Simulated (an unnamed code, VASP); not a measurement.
# ZrO2: VASP beside the unnamed code, part 2 of 2

Aim: how closely do two programs agree when they are given the same cell, functional and k mesh? The structure shown comes from an earlier run, which isn't shown and may have moved the atoms alone.

VASP 6.6.1 and the unnamed code.

So far: Set-up; the unnamed code: elastic constants, LDA.

## 3. VASP: elastic constants, LDA

Level of this step: LDA; plane waves and PAW (Zr_sv, O) (VASP).

The same cell, functional (in two slightly different forms), mesh and smearing now go to VASP, with its own data sets.

Lines of VASP's logs that name or quote its potential files are left out.

INCAR

```
SYSTEM = ZrO2
PREC = Accurate
ENCUT = 600
EDIFF = 1E-08
NELM = 120
ISMEAR = 0
SIGMA = 0.02
LREAL = .FALSE.
ALGO = Normal
GGA = CA
NBANDS = 60
LASPH = .TRUE.
LORBIT = 11
LWAVE = .FALSE.
LCHARG = .FALSE.
ISIF = 3
IBRION = 6
NFREE = 2
POTIM = 0.015
NSW = 1
GGA_COMPAT = .FALSE.
EFERMI = MIDGAP
KPAR = 2
```

POSCAR

```
ZrO2
1.0
    5.0897499924      0.0000000000     -0.0216741353
    0.0000000000      5.1738925813      0.0000000000
   -0.8601776483      0.0000000000      5.1854529582
Zr O
4 8
Direct
    0.2777009013      0.0430725607      0.2091650183
    0.7222990987      0.5430725607      0.2908349817
    0.7222990987      0.9569274393      0.7908349817
    0.2777009013      0.4569274393      0.7091650183
    0.4477734991      0.7577552943      0.4807352146
    0.5522265009      0.2577552943      0.0192647854
    0.5522265009      0.2422447057      0.5192647854
    0.4477734991      0.7422447057      0.9807352146
    0.0706778965      0.3377138323      0.3404413246
    0.9293221035      0.8377138323      0.1595586754
    0.9293221035      0.6622861677      0.6595586754
    0.0706778965      0.1622861677      0.8404413246
```

KPOINTS

```
Automatic mesh
0
Gamma
2 2 2
0 0 0
```

PAW data sets: Zr_sv and O (LDA family, release 64).

Started as:

```bash
mpirun -np 2 vasp_std
```

Numbers of over 12 decimals in the logs are rounded to 6 here.

The program printed:

```text
[banner, memory and clock lines left out]
running    2 mpi-ranks, on    1 nodes
 distrk:  each k-point on    1 cores,    2 groups
 distr:  one band on    1 cores,    1 groups

 POSCAR found type information on POSCAR ZrO
 POSCAR found :  2 types and      12 ions
 LDA part: xc-table for (Slater(with rela. corr.)+CA(PZ))
 , standard interpolation
 POSCAR, INCAR and KPOINTS ok, starting setup
 FFT: planning ... GRIDC
 FFT: planning ... GRID_SOFT
 FFT: planning ... GRID
 WAVECAR not read
 entering main loop
       N       E                     dE             d eps       ncg     rms          rms(c)
DAV:   1     0.101705428539E+04    0.10171E+04   -0.58247E+04   960   0.182E+03
DAV:   2    -0.602618034660E+02   -0.10773E+04   -0.10340E+04  1152   0.490E+02
DAV:   3    -0.142987078408E+03   -0.82725E+02   -0.82233E+02  1300   0.130E+02
DAV:   4    -0.148592587304E+03   -0.56055E+01   -0.56006E+01  1504   0.267E+01
DAV:   5    -0.148829652964E+03   -0.23707E+00   -0.23704E+00  1256   0.446E+00    0.566E+01
DAV:   6    -0.126123752906E+03    0.22706E+02   -0.11980E+02  1224   0.494E+01    0.244E+01
DAV:   7    -0.125969293984E+03    0.15446E+00   -0.87590E+00  1352   0.121E+01    0.145E+01
DAV:   8    -0.125826688157E+03    0.14261E+00   -0.82930E-01  1132   0.456E+00    0.129E+00
DAV:   9    -0.125816578999E+03    0.10109E-01   -0.17588E-01  1192   0.166E+00    0.814E-01
DAV:  10    -0.125815354424E+03    0.12246E-02   -0.25434E-02  1144   0.872E-01    0.463E-01
DAV:  11    -0.125815600384E+03   -0.24596E-03   -0.25364E-03  1224   0.252E-01    0.553E-02
DAV:  12    -0.125815576200E+03    0.24184E-04   -0.63075E-04  1136   0.114E-01    0.746E-02
DAV:  13    -0.125815552456E+03    0.23744E-04   -0.24608E-04  1088   0.791E-02    0.308E-02
DAV:  14    -0.125815546680E+03    0.57767E-05   -0.32288E-05  1168   0.288E-02    0.357E-03
DAV:  15    -0.125815546857E+03   -0.17788E-06   -0.21037E-06  1272   0.705E-03    0.222E-03
DAV:  16    -0.125815546868E+03   -0.10907E-07   -0.18654E-07  1152   0.208E-03    0.175E-03
DAV:  17    -0.125815546863E+03    0.49768E-08   -0.37317E-08   864   0.107E-03
   1 F= -.12581555E+03 E0= -.12581555E+03  d E =0.000000E+00
[... from here on, the cycles between the ionic steps are left out ...]
   2 F= -.12578348E+03 E0= -.12578348E+03  d E =0.000000E+00
   3 F= -.12576491E+03 E0= -.12576491E+03  d E =0.000000E+00
  23 F= -.12581408E+03 E0= -.12581408E+03  d E =0.000000E+00
  24 F= -.12581410E+03 E0= -.12581410E+03  d E =0.000000E+00
  25 F= -.12581388E+03 E0= -.12581388E+03  d E =0.000000E+00
  26 F= -.12581374E+03 E0= -.12581374E+03  d E =0.000000E+00
  27 F= -.12581374E+03 E0= -.12581374E+03  d E =0.000000E+00
  28 F= -.12581410E+03 E0= -.12581410E+03  d E =0.000000E+00
  29 F= -.12581403E+03 E0= -.12581403E+03  d E =0.000000E+00
  30 F= -.12581409E+03 E0= -.12581409E+03  d E =0.000000E+00
 Finite differences progress:
  Degree of freedom:  15/ 15
  Displacement:        1/  2
  Total:              29/ 30
 bond charge predicted
       N       E                     dE             d eps       ncg     rms          rms(c)
DAV:   1    -0.125811736729E+03    0.23505E-02   -0.50657E+00   960   0.866E+00    0.409E-01
DAV:   2    -0.125815090093E+03   -0.33534E-02   -0.51604E-02  1144   0.921E-01    0.295E-01
DAV:   3    -0.125814506884E+03    0.58321E-03   -0.37283E-03  1384   0.288E-01    0.145E-01
DAV:   4    -0.125814449085E+03    0.57799E-04   -0.68470E-04  1144   0.120E-01    0.350E-02
DAV:   5    -0.125814441223E+03    0.78621E-05   -0.13256E-04  1096   0.612E-02    0.192E-02
DAV:   6    -0.125814440034E+03    0.11892E-05   -0.99186E-06  1128   0.168E-02    0.878E-03
DAV:   7    -0.125814439679E+03    0.35481E-06   -0.38938E-06  1152   0.915E-03    0.342E-03
DAV:   8    -0.125814439510E+03    0.16979E-06   -0.10247E-06  1184   0.533E-03    0.123E-03
DAV:   9    -0.125814439512E+03   -0.24411E-08   -0.26893E-07  1000   0.245E-03    0.602E-04
DAV:  10    -0.125814439508E+03    0.39236E-08   -0.32156E-08   864   0.101E-03
  31 F= -.12581444E+03 E0= -.12581444E+03  d E =0.000000E+00
 Finite differences progress:
  Degree of freedom:  15/ 15
  Displacement:        2/  2
  Total:              30/ 30
```

From OUTCAR (step 3):

```text
ion  position               nearest neighbor table
   1  0.278  0.043  0.209-   9 2.04  10 2.05   5 2.13  12 2.14   6 2.16   7 2.22   8 2.23   3 3.31
                             4 3.39   4 3.39   2 3.42   2 3.42   3 3.44   3 3.51
   2  0.722  0.543  0.291-  10 2.04   9 2.05   6 2.13  11 2.14   5 2.16   8 2.22   7 2.23   4 3.31
                             3 3.39   3 3.39   1 3.42   1 3.42   4 3.44   4 3.51
   3  0.722  0.957  0.791-  11 2.04  12 2.05   7 2.13  10 2.14   8 2.16   5 2.22   6 2.23   1 3.31
                             2 3.39   2 3.39   4 3.42   4 3.42   1 3.44   1 3.51
   4  0.278  0.457  0.709-  12 2.04  11 2.05   8 2.13   9 2.14   7 2.16   6 2.22   5 2.23   2 3.31
                             1 3.39   1 3.39   3 3.42   3 3.42   2 3.44   2 3.51
   5  0.448  0.758  0.481-   1 2.13   2 2.16   3 2.22   4 2.23
   6  0.552  0.258  0.019-   2 2.13   1 2.16   4 2.22   3 2.23
   7  0.552  0.242  0.519-   3 2.13   4 2.16   1 2.22   2 2.23
   8  0.448  0.742  0.981-   4 2.13   3 2.16   2 2.22   1 2.23
   9  0.071  0.338  0.340-   1 2.04   2 2.05   4 2.14
  10  0.929  0.838  0.160-   2 2.04   1 2.05   3 2.14
  11  0.929  0.662  0.660-   3 2.04   4 2.05   2 2.14
  12  0.071  0.162  0.840-   4 2.04   3 2.05   1 2.14

  LATTYP: Found a simple monoclinic cell.
 ALAT       =     5.0897961406
 B/A-ratio  =     1.0165225558
 C/A-ratio  =     1.0327158512
 COS(beta)  =    -0.1678460356

 Subroutine GETGRP returns: Found  4 space group operations
 (whereof  2 operations were pure point group operations)

The static configuration has the point symmetry S_2 .
 The point group associated with its full space group is C_2h.

 Found      8 irreducible k-points:

   k-points           NKPTS =      8   k-points in BZ     NKDIM =      8   number of bands    NBANDS=     60

   dimension x,y,z NGX =    42 NGY =   42 NGZ =   42
   dimension x,y,z NGXF=    84 NGYF=   84 NGZF=   84

   ENCUT  =  600.0 eV  44.10 Ry    6.64 a.u.  10.17 10.33 10.50*2*pi/ulx,y,z

   NELECT =      96.0000    total number of electrons

 k-points in reciprocal lattice and weights: Automatic mesh
   0.00000000  0.00000000  0.00000000       0.125
   0.50000000  0.00000000 -0.00000000       0.125
   0.00000000  0.50000000  0.00000000       0.125
   0.50000000  0.50000000 -0.00000000       0.125
   0.00000000  0.00000000  0.50000000       0.125
   0.50000000  0.00000000  0.50000000       0.125
   0.00000000  0.50000000  0.50000000       0.125
   0.50000000  0.50000000  0.50000000       0.125

 average (electrostatic) potential at core
       1 -75.8868       2 -75.8937       3 -75.9003       4 -75.9176       5 -68.6961
       6 -68.6951       7 -68.7031       8 -68.7006       9 -68.2850      10 -68.2819
      11 -68.2956      12 -68.2890

 E-fermi :   7.7127

 k-point     1 :       0.0000    0.0000    0.0000
  band No.  band energies     occupation
    ...
     44       5.0795      2.00000
     45       5.2395      2.00000
     46       5.4350      2.00000
     47       5.7530      2.00000
     48       5.9270      2.00000
     49       9.8919      0.00000
     50      10.3573      0.00000
     51      10.6346      0.00000
     52      10.9184      0.00000
     53      10.9886      0.00000
    ...

 k-point     2 :       0.5000    0.0000   -0.0000
  band No.  band energies     occupation
    ...
     44       4.9832      2.00000
     45       5.2057      2.00000
     46       5.3237      2.00000
     47       5.5555      2.00000
     48       5.8442      2.00000
     49       9.4984      0.00000
     50      10.5205      0.00000
     51      10.6177      0.00000
     52      10.7695      0.00000
     53      11.1703      0.00000
    ...

 k-point     3 :       0.0000    0.5000    0.0000
  band No.  band energies     occupation
    ...
     44       4.8873      2.00000
     45       5.0526      2.00000
     46       5.0545      2.00000
     47       5.5034      2.00000
     48       5.5081      2.00000
     49      10.4330      0.00000
     50      10.4410      0.00000
     51      10.9043      0.00000
     52      10.9118      0.00000
     53      11.2460      0.00000
    ...

   2 f  =   21.692663 THz   136.299019 2PiTHz  723.589335 cm-1    89.713603 meV
             X         Y         Z           dx          dy          dz
      1.233509  0.222853  1.078596     0.052412    0.022488    0.000533
      3.426152  2.809799  1.492456     0.052412   -0.022488    0.000533
      2.996063  4.951040  4.085182     0.052412    0.022488    0.000533
      0.803420  2.364093  3.671323     0.052412   -0.022488    0.000533
      1.865537  3.920544  2.483125     0.233342   -0.037183    0.052923
      2.794124  1.333598  0.087928     0.233342    0.037183    0.052923
      2.364035  1.253348  2.680654     0.233342   -0.037183    0.052923
      1.435449  3.840294  5.075851     0.233342    0.037183    0.052923
      0.066893  1.747295  1.763811    -0.358530    0.237979   -0.054198
      4.592768  4.334241  0.807242    -0.358530   -0.237979   -0.054198
      4.162680  3.426597  3.399968    -0.358530    0.237979   -0.054198
     -0.363196  0.839651  4.356537    -0.358530   -0.237979   -0.054198

   3 f  =   19.297026 THz   121.246787 2PiTHz  643.679486 cm-1    79.806049 meV
             X         Y         Z           dx          dy          dz
      1.233509  0.222853  1.078596     0.004554   -0.001521   -0.030112
      3.426152  2.809799  1.492456    -0.004554   -0.001521    0.030112
      2.996063  4.951040  4.085182     0.004554   -0.001521   -0.030112
      0.803420  2.364093  3.671323    -0.004554   -0.001521    0.030112
      1.865537  3.920544  2.483125     0.057090    0.070876   -0.442054
      2.794124  1.333598  0.087928    -0.057090    0.070876    0.442054
      2.364035  1.253348  2.680654     0.057090    0.070876   -0.442054
      1.435449  3.840294  5.075851    -0.057090    0.070876    0.442054
      0.066893  1.747295  1.763811    -0.024124   -0.067224   -0.200685
      4.592768  4.334241  0.807242     0.024124   -0.067224    0.200685
      4.162680  3.426597  3.399968    -0.024124   -0.067224   -0.200685
     -0.363196  0.839651  4.356537     0.024124   -0.067224    0.200685

   4 f  =   19.234093 THz   120.851370 2PiTHz  641.580280 cm-1    79.545781 meV
             X         Y         Z           dx          dy          dz
      1.233509  0.222853  1.078596     0.025664   -0.064304    0.004371
      3.426152  2.809799  1.492456    -0.025664   -0.064304   -0.004371
      2.996063  4.951040  4.085182    -0.025664    0.064304   -0.004371
      0.803420  2.364093  3.671323     0.025664    0.064304    0.004371
      1.865537  3.920544  2.483125    -0.114254    0.141599   -0.078683
      2.794124  1.333598  0.087928     0.114254    0.141599    0.078683
      2.364035  1.253348  2.680654     0.114254   -0.141599    0.078683
      1.435449  3.840294  5.075851    -0.114254   -0.141599   -0.078683
      0.066893  1.747295  1.763811    -0.356290    0.270270    0.076835
      4.592768  4.334241  0.807242     0.356290    0.270270   -0.076835
      4.162680  3.426597  3.399968     0.356290   -0.270270   -0.076835
     -0.363196  0.839651  4.356537    -0.356290   -0.270270    0.076835

   5 f  =   18.332491 THz   115.186438 2PiTHz  611.506078 cm-1    75.817057 meV
             X         Y         Z           dx          dy          dz
      1.233509  0.222853  1.078596     0.034290   -0.011792    0.008284
      3.426152  2.809799  1.492456     0.034290    0.011792    0.008284
      2.996063  4.951040  4.085182    -0.034290    0.011792   -0.008284
      0.803420  2.364093  3.671323    -0.034290   -0.011792   -0.008284
      1.865537  3.920544  2.483125    -0.085657    0.374774   -0.243537
      2.794124  1.333598  0.087928    -0.085657   -0.374774   -0.243537
      2.364035  1.253348  2.680654     0.085657   -0.374774    0.243537
      1.435449  3.840294  5.075851     0.085657    0.374774    0.243537
      0.066893  1.747295  1.763811    -0.183921    0.074574   -0.046100
      4.592768  4.334241  0.807242    -0.183921   -0.074574   -0.046100
      4.162680  3.426597  3.399968     0.183921   -0.074574    0.046100
     -0.363196  0.839651  4.356537     0.183921    0.074574    0.046100

   6 f  =   17.547830 THz   110.256268 2PiTHz  585.332608 cm-1    72.571961 meV
             X         Y         Z           dx          dy          dz
      1.233509  0.222853  1.078596    -0.028131   -0.052104   -0.048241
      3.426152  2.809799  1.492456     0.028131   -0.052104    0.048241
      2.996063  4.951040  4.085182    -0.028131   -0.052104   -0.048241
      0.803420  2.364093  3.671323     0.028131   -0.052104    0.048241
      1.865537  3.920544  2.483125     0.155850   -0.078000    0.057290
      2.794124  1.333598  0.087928    -0.155850   -0.078000   -0.057290
      2.364035  1.253348  2.680654     0.155850   -0.078000    0.057290
      1.435449  3.840294  5.075851    -0.155850   -0.078000   -0.057290
      0.066893  1.747295  1.763811    -0.392909    0.202491   -0.123010
      4.592768  4.334241  0.807242     0.392909    0.202491    0.123010
      4.162680  3.426597  3.399968    -0.392909    0.202491   -0.123010
     -0.363196  0.839651  4.356537     0.392909    0.202491    0.123010

   7 f  =   16.611419 THz   104.372622 2PiTHz  554.097288 cm-1    68.699277 meV
             X         Y         Z           dx          dy          dz
      1.233509  0.222853  1.078596     0.010656    0.011035   -0.043709
      3.426152  2.809799  1.492456    -0.010656    0.011035    0.043709
      2.996063  4.951040  4.085182    -0.010656   -0.011035    0.043709
      0.803420  2.364093  3.671323     0.010656   -0.011035   -0.043709
      1.865537  3.920544  2.483125     0.014244   -0.467316    0.049399
      2.794124  1.333598  0.087928    -0.014244   -0.467316   -0.049399
      2.364035  1.253348  2.680654    -0.014244    0.467316   -0.049399
      1.435449  3.840294  5.075851     0.014244    0.467316    0.049399
      0.066893  1.747295  1.763811    -0.102518    0.125184    0.025425
      4.592768  4.334241  0.807242     0.102518    0.125184   -0.025425
      4.162680  3.426597  3.399968     0.102518   -0.125184   -0.025425
     -0.363196  0.839651  4.356537    -0.102518   -0.125184    0.025425

   8 f  =   16.159169 THz   101.531051 2PiTHz  539.011846 cm-1    66.828922 meV
             X         Y         Z           dx          dy          dz
      1.233509  0.222853  1.078596    -0.030131   -0.024154    0.038850
      3.426152  2.809799  1.492456    -0.030131    0.024154    0.038850
      2.996063  4.951040  4.085182     0.030131    0.024154   -0.038850
      0.803420  2.364093  3.671323     0.030131   -0.024154   -0.038850
      1.865537  3.920544  2.483125     0.115513   -0.220397   -0.418988
      2.794124  1.333598  0.087928     0.115513    0.220397   -0.418988
      2.364035  1.253348  2.680654    -0.115513    0.220397    0.418988
      1.435449  3.840294  5.075851    -0.115513   -0.220397    0.418988
      0.066893  1.747295  1.763811     0.056828   -0.028038   -0.074262
    [... 421 further lines ...]
      4.162680  3.426597  3.399968     0.000065   -0.180070   -0.000032
     -0.363196  0.839651  4.356537    -0.000065   -0.180070    0.000032

 ELASTIC MODULI CONTR FROM IONIC RELAXATION (kBar)
 Direction    XX          YY          ZZ          XY          YZ          ZX
 --------------------------------------------------------------------------------
 XX       -1132.7874    -45.8541   -668.2672     -0.0000     -0.0000      6.2901
 YY         -45.8541   -152.2855     61.0348     -0.0000      0.0000    -53.7062
 ZZ        -668.2672     61.0348  -1628.6075     -0.0000     -0.0000    168.0852
 XY          -0.0000      0.0000     -0.0000   -389.2981     90.4276      0.0000
 YZ          -0.0000      0.0000     -0.0000     90.4276   -218.3935      0.0000
 ZX           6.2901    -53.7062    168.0852      0.0000      0.0000   -262.2430
 --------------------------------------------------------------------------------

 TOTAL ELASTIC MODULI (kBar)
 Direction    XX          YY          ZZ          XY          YZ          ZX
 --------------------------------------------------------------------------------
 XX        3176.8757   1848.6568    936.5541     -0.0000     -0.0000    510.2895
 YY        1848.6568   4222.8851   1662.9285     -0.0000      0.0000    -84.7045
 ZZ         936.5541   1662.9285   2502.3686     -0.0000     -0.0000    229.2737
 XY          -0.0000      0.0000     -0.0000   1412.1691   -102.0574      0.0000
 YZ          -0.0000      0.0000     -0.0000   -102.0574    949.0956      0.0000
 ZX         510.2895    -84.7045    229.2737      0.0000      0.0000    897.0204
 --------------------------------------------------------------------------------

 total charge
# of ion       s       p       d       tot
------------------------------------------
    1        2.192   6.073   1.463   9.728
    2        2.192   6.073   1.463   9.728
    3        2.192   6.073   1.463   9.728
    4        2.192   6.073   1.463   9.728
    5        1.547   3.527   0.000   5.074
    6        1.547   3.527   0.000   5.074
    7        1.547   3.527   0.000   5.074
    8        1.547   3.527   0.000   5.074
    9        1.554   3.528   0.000   5.081
   10        1.554   3.528   0.000   5.081
   11        1.554   3.528   0.000   5.081
   12        1.554   3.528   0.000   5.081
--------------------------------------------------
tot         21.170  52.514   5.851  79.535

[... 2 further parts left out ...]
```

The last energy, forces, stress and levels in OUTCAR belong to the last displaced cell, not to the cell of POSCAR.

Levels, forces or a CONTCAR printed for this step are those of its last displaced cell, not of the structure at rest.

## 4. Side by side

Known differences besides the potentials themselves: the two LDA forms differ slightly; the cutoff is 420 eV in the unnamed code and 600 eV in VASP; VASP's log shows a relativistic correction to its local exchange, the unnamed code's none; VASP takes each elastic constant from one size of strain, the unnamed code from those that its log lists. Total energies have different zeros and are not compared.

The two programs side by side:

```csv
quantity,unnamed code,VASP,difference
C11 (GPa),319.9,317.7,+0.71 %
C22 (GPa),422.6,422.3,+0.07 %
C33 (GPa),258.4,250.2,+3.27 %
C12 (GPa),183.0,184.9,-1.02 %
C13 (GPa),96.8,93.7,+3.31 %
C23 (GPa),164.5,166.3,-1.07 %
C44 (GPa),94.4,94.9,-0.52 %
C55 (GPa),90.0,89.7,+0.29 %
C66 (GPa),139.9,141.2,-0.91 %
```

## 5. What came out

* difference in C13 (elastic constants, LDA): 3.3 %

In words: The difference in C13 is 3.3 % (elastic constants, LDA), within the 5 % picked in this series as the mark of a large difference. 1 further pair of this series is not shown here. How closely two codes agree says nothing of how well the functional describes the real material.

[Lines on the potential files, build, host, timing and source positions are cut from VASP's logs without a mark.]

[Logs are printed without paths, hosts, clocks, repeated set-up lines and the standing remarks that a program may print on its own settings, such as how far it seeks lower states.]

[Hosts, paths, dates, database ids (printed as entryN), source tags and the programs' standing remarks are cut or masked in the printed files.]

[VASP runs that did not converge can be left out without a line of their own.]
